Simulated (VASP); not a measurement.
# MgPd (Pm-3m) in VASP: a series of runs, part 2 of 2

VASP 6.6.1. The steps go on from the part before.

## (4) Single point, r2SCAN

This run uses another cell than the first one, of 12.49 Å³/atom.

File POSCAR:

```
MgPd
1.0
    2.9230689180      0.0000000000      0.0000000000
    0.0000000000      2.9230689180      0.0000000000
    0.0000000000      0.0000000000      2.9230689180
Mg Pd
1 1
Direct
    0.0000000000      0.0000000000      0.0000000000
    0.5000000000      0.5000000000      0.5000000000
```

File INCAR.step1:

```
PREC = Accurate ; ENCUT = 520
ISMEAR = 1 ; SIGMA = 0.1
LREAL = F ; LASPH = T
NELM = 60 ; NBANDS = 13
GGA = PE ; ALGO = Normal
EDIFF = 1E-4 ; LWAVE = T
LCHARG = F
```

File INCAR.step2:

```
PREC = Accurate ; ENCUT = 520
EDIFF = 1E-6 ; ISMEAR = 1
SIGMA = 0.1 ; LREAL = F
LASPH = T ; NELM = 60
ALGO = Normal ; ISIF = 2
LWAVE = F ; LCHARG = T
METAGGA = R2SCAN ; LMIXTAU = T
LELF = T ; LVHAR = T
NBANDS = 13 ; ISTART = 1
```

File KPOINTS:

```
regular mesh
0
Gamma
  7 7 7
```

Potentials or basis: VASP PAW PBE potentials, release 64 (Mg, Pd).

Started as:

```
> cat potpaw_PBE.64/Mg/POTCAR potpaw_PBE.64/Pd/POTCAR > POTCAR
> cp INCAR.step1 INCAR
> mpirun -np 1 vasp_std > vasp.out
> cp INCAR.step2 INCAR
> mpirun -np 1 vasp_std > vasp.out
```

OUTCAR:

```text
PREC = Accurate
   ENCUT = 520
   EDIFF = 1E-6
   ISMEAR = 1
   LREAL = F
   LASPH = T
   NELM = 60
   ISIF = 2
   METAGGA = R2SCAN
   ISTART = 1

 ion  position               nearest neighbor table
   1  0.000  0.000  0.000-   2 2.53   2 2.53   2 2.53   2 2.53   2 2.53   2 2.53   2 2.53   2 2.53

   2  0.500  0.500  0.500-   1 2.53   1 2.53   1 2.53   1 2.53   1 2.53   1 2.53   1 2.53   1 2.53

  LATTYP: Found a simple cubic cell.
 ALAT       =     2.9230689180

  Lattice vectors:

 A1 = (   2.9230689180,   0.0000000000,   0.0000000000)
 A2 = (   0.0000000000,   2.9230689180,   0.0000000000)
 A3 = (   0.0000000000,   0.0000000000,   2.9230689180)

Analysis of symmetry for initial positions (statically):
=====================================================================
 Subroutine PRICEL returns:
 Original cell was already a primitive cell.

 Routine SETGRP: Setting up the symmetry group for a
 simple cubic supercell.

 Subroutine GETGRP returns: Found 48 space group operations
 (whereof 48 operations were pure point group operations)
 out of a pool of 48 trial point group operations.

The static configuration has the point symmetry O_h .

Analysis of symmetry for dynamics (positions and initial velocities):
=====================================================================
 Subroutine PRICEL returns:
 Original cell was already a primitive cell.

 Routine SETGRP: Setting up the symmetry group for a
 simple cubic supercell.

 Subroutine GETGRP returns: Found 48 space group operations
 (whereof 48 operations were pure point group operations)
 out of a pool of 48 trial point group operations.

The dynamic configuration has the point symmetry O_h .

 Subroutine INISYM returns: Found 48 space group operations
 (whereof 48 operations are pure point group operations),
 and found     1 'primitive' translations

[... 115 lines left out ...]
   LHFCALC =     F    Hartree Fock is set to
   AEXX    =    0.0000 exact exchange contribution
   IVDW    =     0    specifies the selected vdW correction
   LEPSILON=     F    determine dielectric tensor
   LRPA    =     F    only Hartree local field effects (RPA)
 non-spin polarized calculation
 Methfessel and Paxton  Order N= 1 SIGMA  =   0.10
  energy-cutoff  :      520.00
  volume of cell :       24.98
 maximum number of plane-waves:       691
 NGX is ok and might be reduce to    24
   NGX = 11   NGY = 11   NGZ = 11

 number of electron      12.0000003 magnetization

 Free energy of the ion-electron system (eV)
  ---------------------------------------------------
  ext. energy  EPLUGINS =         0.00000000
  ---------------------------------------------------
  free energy    TOTEN  =       -27.90884776 eV

  energy without entropy =      -27.90757178  energy(sigma->0) =      -27.90842243

 E-fermi :  10.0866     XC(G=0): -13.4006

 val. band max:       10.0816994157   @ k =   0.4286   0.1429   0.0000
 cond. band min:      10.1556907810   @ k =   0.4286   0.4286   0.2857
 fundamental gap:      0.0739913653
 Fermi energy:        10.0865664932

 k-point     1 :       0.0000    0.0000    0.0000
  band No.  band energies     occupation
      1       0.0992      2.00000
      2       3.8272      2.00000
      3       3.8272      2.00000
      4       6.8580      2.00000
      5       6.8580      2.00000
      6       6.8580      2.00000
      7      18.2981      0.00000
      8      18.2981      0.00000
      9      18.2981      0.00000
     10      21.0673      0.00000
     11      21.0673      0.00000
     12      29.3145      0.00000
     13      31.5472      0.00000
[... 290 lines left out ...]
  band No.  band energies     occupation
      1       3.7241      2.00000
      2       3.8678      2.00000
      3       3.8678      2.00000
      4       7.6586      2.00000
      5       7.6586      2.00000
      6      11.6366     -0.00000
      7      13.6089      0.00000
      8      13.6089      0.00000
      9      18.2453      0.00000
     10      19.0919      0.00000
     11      19.0919      0.00000
     12      20.1079      0.00000
     13      22.1994      0.00000

------------------------ aborting loop because EDIFF is reached ----------------------------------------

  FORCE on cell =-STRESS in cart. coord.  units (eV):
  Direction    XX          YY          ZZ          XY          YZ          ZX
  --------------------------------------------------------------------------------------
  -------------------------------------------------------------------------------------
  Total        6.2771301      6.2771301      6.2771301      0.0000000     -0.0000000      0.0000000
  in kB      402.6748880    402.6748880    402.6748880      0.0000000     -0.0000000      0.0000000
  external PRESSURE =     402.6748880 kB  Pullay stress =       0.0000000 kB

 VOLUME and BASIS-vectors are now :
 -----------------------------------------------------------------------------
  energy-cutoff  :      520.00
  volume of cell :       24.98
      direct lattice vectors                 reciprocal lattice vectors
     2.923068918  0.000000000  0.000000000     0.342106200  0.000000000  0.000000000
     0.000000000  2.923068918  0.000000000     0.000000000  0.342106200  0.000000000
     0.000000000  0.000000000  2.923068918     0.000000000  0.000000000  0.342106200

 POSITION                                       TOTAL-FORCE (eV/Angst)
 -----------------------------------------------------------------------------------
      0.00000      0.00000      0.00000         0.000000      0.000000      0.000000
      1.46153      1.46153      1.46153         0.000000      0.000000      0.000000
 -----------------------------------------------------------------------------------
    total drift:                                0.000000     -0.000000     -0.000000

  FREE ENERGIE OF THE ION-ELECTRON SYSTEM (eV)
  ---------------------------------------------------
  free  energy   TOTEN  =       -27.9088477597 eV

  energy  without entropy=      -27.9075717818  energy(sigma->0) =      -27.90842243
```

OUTCAR.step1:

```text
PREC = Accurate
   ENCUT = 520
   ISMEAR = 1
   LREAL = F
   LASPH = T
[... 535 lines left out ...]
 -----------------------------------------------------------------------------------
      0.00000      0.00000      0.00000         0.000000      0.000000      0.000000
      1.46153      1.46153      1.46153         0.000000      0.000000      0.000000
 -----------------------------------------------------------------------------------
    total drift:                                0.000000     -0.000000     -0.000000

  FREE ENERGIE OF THE ION-ELECTRON SYSTEM (eV)
  ---------------------------------------------------
  free  energy   TOTEN  =        -7.3707686571 eV

  energy  without entropy=       -7.3705442994  energy(sigma->0) =       -7.37069387
```

OSZICAR.step1:

```text
N       E                     dE             d eps       ncg     rms          rms(c)
DAV:   1     0.472136429449E+02    0.47214E+02   -0.62017E+03   560   0.857E+02
DAV:   2    -0.686230886140E+01   -0.54076E+02   -0.50639E+02   615   0.173E+02
DAV:   3    -0.779074913188E+01   -0.92844E+00   -0.92707E+00   645   0.232E+01
DAV:   4    -0.779550093530E+01   -0.47518E-02   -0.47516E-02   605   0.175E+00
DAV:   5    -0.779556601761E+01   -0.65082E-04   -0.65081E-04   640   0.209E-01    0.700E+00
DAV:   6    -0.744900544324E+01    0.34656E+00   -0.25109E+00   605   0.122E+01    0.199E+00
DAV:   7    -0.739078184720E+01    0.58224E-01   -0.18360E-01   570   0.358E+00    0.147E+00
DAV:   8    -0.737103436096E+01    0.19747E-01   -0.52864E-03   605   0.530E-01    0.135E-01
DAV:   9    -0.737077718422E+01    0.25718E-03   -0.11581E-03   620   0.276E-01    0.470E-02
DAV:  10    -0.737076865711E+01    0.85271E-05   -0.24238E-05   330   0.369E-02
   1 F= -.73707687E+01 E0= -.73706939E+01  d E =-.224358E-03
```

Run time: 10 s. Hardware: 1 thread of Intel Xeon 8481C, shared host; peak memory 0.14 GiB.

What came out:

```yaml
Free_energy: -27.9088 eV
Pressure: 40.3 GPa
Band_gap_on_the_k_mesh: zero (bands 6 and 7 overlap by 1.76 eV)
```

Levels at points of the mesh, in eV from the Fermi level:
```tsv
k point	band 3	band 4	band 5	band 6	band 7	band 8	band 9	band 10
(0.00, 0.00, 0.00)	-6.26	-3.23	-3.23	-3.23	8.21	8.21	8.21	10.98
```

Caveat: the cell stands under pressure; the PAW data sets were made with another functional, which shifts forces and pressure a little.

## (5) Single point, r2SCAN

This run uses another cell than the first one, of 14.50 Å³/atom.

File POSCAR:

```
MgPd
1.0
    3.0721724036      0.0000000000      0.0000000000
    0.0000000000      3.0721724036      0.0000000000
    0.0000000000      0.0000000000      3.0721724036
Mg Pd
1 1
Direct
    0.0000000000      0.0000000000      0.0000000000
    0.5000000000      0.5000000000      0.5000000000
```

File INCAR.step1:

```
SYSTEM = MgPd
  PREC = Accurate
  ENCUT = 520
  ISMEAR = 1
  SIGMA = 0.1
  LREAL = .False.
  LASPH = .True.
  NELM = 60
  NBANDS = 13
  GGA = PE
  ALGO = Normal
  EDIFF = 1E-4
  LWAVE = .True.
  LCHARG = .False.
```

File INCAR.step2:

```
SYSTEM = MgPd
  PREC = Accurate
  ENCUT = 520
  EDIFF = 1E-7
  ISMEAR = 1
  SIGMA = 0.1
  LREAL = .False.
  LASPH = .True.
  NELM = 60
  ALGO = Normal
  ISIF = 2
  LWAVE = .False.
  LCHARG = .False.
  METAGGA = R2SCAN
  LMIXTAU = .True.
  NBANDS = 13
  ISTART = 1
```

File KPOINTS:

```
Automatic mesh
0
Gamma
  7 7 7
  0 0 0
```

Potentials or basis: VASP PAW PBE potentials, release 64 (Mg, Pd).

Started as:

```
> cat potpaw_PBE.64/Mg/POTCAR potpaw_PBE.64/Pd/POTCAR > POTCAR
> cp INCAR.step1 INCAR
> mpirun -np 1 vasp_std > vasp.out
> cp INCAR.step2 INCAR
> mpirun -np 1 vasp_std > vasp.out
```

OUTCAR:

```text
SYSTEM = MgPd
   PREC = Accurate
   ENCUT = 520
   EDIFF = 1E-7
   ISMEAR = 1
   LREAL = .False.
   LASPH = .True.
   NELM = 60
   ISIF = 2
   METAGGA = R2SCAN
   ISTART = 1

 ion  position               nearest neighbor table
   1  0.000  0.000  0.000-   2 2.66   2 2.66   2 2.66   2 2.66   2 2.66   2 2.66   2 2.66   2 2.66

   2  0.500  0.500  0.500-   1 2.66   1 2.66   1 2.66   1 2.66   1 2.66   1 2.66   1 2.66   1 2.66

  LATTYP: Found a simple cubic cell.
 ALAT       =     3.0721724036

  Lattice vectors:
[... 503 lines left out ...]

  FORCE on cell =-STRESS in cart. coord.  units (eV):
  Direction    XX          YY          ZZ          XY          YZ          ZX
  --------------------------------------------------------------------------------------
  -------------------------------------------------------------------------------------
  Total        1.7617106      1.7617106      1.7617106      0.0000000      0.0000000     -0.0000000
  in kB       97.3438228     97.3438228     97.3438228      0.0000000      0.0000000     -0.0000000
  external PRESSURE =      97.3438228 kB  Pullay stress =       0.0000000 kB

 VOLUME and BASIS-vectors are now :
 -----------------------------------------------------------------------------
  energy-cutoff  :      520.00
  volume of cell :       29.00
      direct lattice vectors                 reciprocal lattice vectors
     3.072172404  0.000000000  0.000000000     0.325502566  0.000000000  0.000000000
     0.000000000  3.072172404  0.000000000     0.000000000  0.325502566  0.000000000
     0.000000000  0.000000000  3.072172404     0.000000000  0.000000000  0.325502566

 POSITION                                       TOTAL-FORCE (eV/Angst)
 -----------------------------------------------------------------------------------
      0.00000      0.00000      0.00000         0.000000      0.000000      0.000000
      1.53609      1.53609      1.53609         0.000000      0.000000      0.000000
 -----------------------------------------------------------------------------------
    total drift:                                0.000000     -0.000000     -0.000000

  FREE ENERGIE OF THE ION-ELECTRON SYSTEM (eV)
  ---------------------------------------------------
  free  energy   TOTEN  =       -28.4887550631 eV

  energy  without entropy=      -28.4875154212  energy(sigma->0) =      -28.48834185
```

OUTCAR.step1:

```text
SYSTEM = MgPd
   PREC = Accurate
   ENCUT = 520
   ISMEAR = 1
   LREAL = .False.
   LASPH = .True.
[... 536 lines left out ...]
      0.00000      0.00000      0.00000         0.000000      0.000000      0.000000
      1.53609      1.53609      1.53609         0.000000      0.000000      0.000000
 -----------------------------------------------------------------------------------
    total drift:                                0.000000     -0.000000     -0.000000

  FREE ENERGIE OF THE ION-ELECTRON SYSTEM (eV)
  ---------------------------------------------------
  free  energy   TOTEN  =        -8.0460922392 eV

  energy  without entropy=       -8.0455146011  energy(sigma->0) =       -8.04589969
```

Wall time 21 s (1 thread of Intel Xeon 8481C, shared host); peak memory 0.15 GiB.

What came out:

| Item | Value |
| --- | --- |
| Free energy | -28.4888 eV |
| Pressure | 9.7 GPa |
| Band gap on the k mesh | zero (bands 6 and 7 overlap by 1.82 eV) |

Caveat: the cell stands under pressure; the PAW data sets were made with another functional, which shifts forces and pressure a little.

## (6) Single point, r2SCAN

This run uses another cell than the first one, of 15.73 Å³/atom.

File POSCAR:

```
MgPd
1.0
    3.1566659900      0.0000000000      0.0000000000
    0.0000000000      3.1566659900      0.0000000000
    0.0000000000      0.0000000000      3.1566659900
Mg Pd
1 1
Direct
    0.0000000000      0.0000000000      0.0000000000
    0.5000000000      0.5000000000      0.5000000000
```

File INCAR.step1:

```
SYSTEM = MgPd
ALGO = Normal ; EDIFF = 1E-4
ENCUT = 520 ; GGA = PE
ISMEAR = 1 ; LASPH = .TRUE.
LCHARG = .FALSE. ; LREAL = .FALSE.
LWAVE = .TRUE. ; NBANDS = 13
NELM = 60 ; PREC = Accurate
SIGMA = 0.1
```

File INCAR.step2:

```
SYSTEM = MgPd
ALGO = Normal ; EDIFF = 1E-7
ENCUT = 520 ; ISIF = 2
ISMEAR = 1 ; ISTART = 1
LASPH = .TRUE. ; LCHARG = .TRUE.
LELF = .TRUE. ; LMIXTAU = .TRUE.
LREAL = .FALSE. ; LVHAR = .TRUE.
LWAVE = .FALSE. ; METAGGA = R2SCAN
NBANDS = 13 ; NELM = 60
PREC = Accurate ; SIGMA = 0.1
```

File KPOINTS:

```
k-points
0
G
  7 7 7
  0 0 0
```

Potentials or basis: VASP PAW PBE potentials, release 64 (Mg, Pd).

Started as:

```
> cat potpaw_PBE.64/Mg/POTCAR potpaw_PBE.64/Pd/POTCAR > POTCAR
> cp INCAR.step1 INCAR
> mpirun -np 1 vasp_std > vasp.out
> cp INCAR.step2 INCAR
> mpirun -np 1 vasp_std > vasp.out
```

Run time: 26 s. Hardware: 1 thread of Intel Xeon 8481C, shared host; peak memory 0.15 GiB.

Results (log left out):

```
Free energy            : -28.5562 eV
Pressure               : -0.3 GPa
Band gap on the k mesh : zero (bands 6 and 7 overlap by 1.88 eV)
```

Levels at points of the mesh, in eV from the Fermi level:
```csv
k point,band 2,band 3,band 4,band 5,band 6,band 7,band 8,band 9,band 10,band 11
"(0.00, 0.00, 0.00)",-4.51,-4.51,-2.45,-2.45,-2.45,7.29,7.29,7.29,9.99,9.99
```

Caveat: the PAW data sets were made with another functional, which shifts forces and pressure a little.

## (7) Single point, r2SCAN

This run uses another cell than the first one, of 13.64 Å³/atom.

File POSCAR:

```
MgPd
1.0
    3.0105413276      0.0000000000      0.0000000000
    0.0000000000      3.0105413276      0.0000000000
    0.0000000000      0.0000000000      3.0105413276
Mg Pd
1 1
Direct
    0.0000000000      0.0000000000      0.0000000000
    0.5000000000      0.5000000000      0.5000000000
```

File INCAR.step1:

```
SYSTEM = MgPd
ALGO = Normal
EDIFF = 1E-4
ENCUT = 520
GGA = PE
ISMEAR = 1
LASPH = .TRUE.
LCHARG = .FALSE.
LREAL = .FALSE.
LWAVE = .TRUE.
NBANDS = 13
NELM = 80
PREC = Accurate
SIGMA = 0.1
```

File INCAR.step2:

```
SYSTEM = MgPd
ALGO = Normal
EDIFF = 1E-6
ENCUT = 520
ISIF = 2
ISMEAR = 1
ISTART = 1
LASPH = .TRUE.
LCHARG = .FALSE.
LMIXTAU = .TRUE.
LREAL = .FALSE.
LWAVE = .FALSE.
METAGGA = R2SCAN
NBANDS = 13
NELM = 80
PREC = Accurate
SIGMA = 0.1
```

KPOINTS is that of step 6.

Started as:

```
> cat potpaw_PBE.64/Mg/POTCAR potpaw_PBE.64/Pd/POTCAR > POTCAR
> cp INCAR.step1 INCAR
> mpirun -np 1 vasp_std > vasp.out
> cp INCAR.step2 INCAR
> mpirun -np 1 vasp_std > vasp.out
```

It took 11 s on 1 thread of Intel Xeon 8481C, shared host; peak memory 0.15 GiB.

It converged, with:

```
Free energy            : -28.3330 eV
Pressure               : 19.9 GPa
Band gap on the k mesh : zero (bands 6 and 7 overlap by 1.77 eV)
```

Levels at points of the mesh, in eV from the Fermi level:
| k point | band 2 | band 3 | band 4 | band 5 | band 6 | band 7 | band 8 | band 9 | band 10 | band 11 |
| --- | --- | --- | --- | --- | --- | --- | --- | --- | --- | --- |
| (0.00, 0.00, 0.00) | -5.50 | -5.50 | -2.88 | -2.88 | -2.88 | 7.89 | 7.89 | 7.89 | 10.64 | 10.64 |

Caveat: the cell stands under pressure; the PAW data sets were made with another functional, which shifts forces and pressure a little.

## (8) Overview

```tsv
task	cell	cutoff (eV)	gap on the mesh (eV)	pressure (GPa)
relaxation of cell and atoms	relaxed to 10 GPa from a = 3.160 Å, 2 atoms	600	none	9.9
single point	a = 2.963 Å, 2 atoms	520	none	30.2
single point	a = 2.923 Å, 2 atoms	520	none	40.3
single point	a = 3.072 Å, 2 atoms	520	none	9.7
single point	a = 3.157 Å, 2 atoms	520	none	-0.3
single point	a = 3.011 Å, 2 atoms	520	none	19.9
```

Alike in all rows: level r2SCAN; potentials or basis VASP PAW PBE potentials, release 64 (Mg, Pd); no spin polarisation; k mesh 7 × 7 × 7; smearing methfessel-paxton 0.1 eV.

Caveats: the PAW data sets were made with another functional, which shifts forces and pressure a little; the cell stands under pressure (at least some runs); the cell is relaxed towards a set pressure, so the run minimises the enthalpy, not the energy (at least some runs).

Absolute energies hang on the potentials; compare differences alone.

The gap in the log of VASP goes by the Fermi energy; the results here count the filled bands.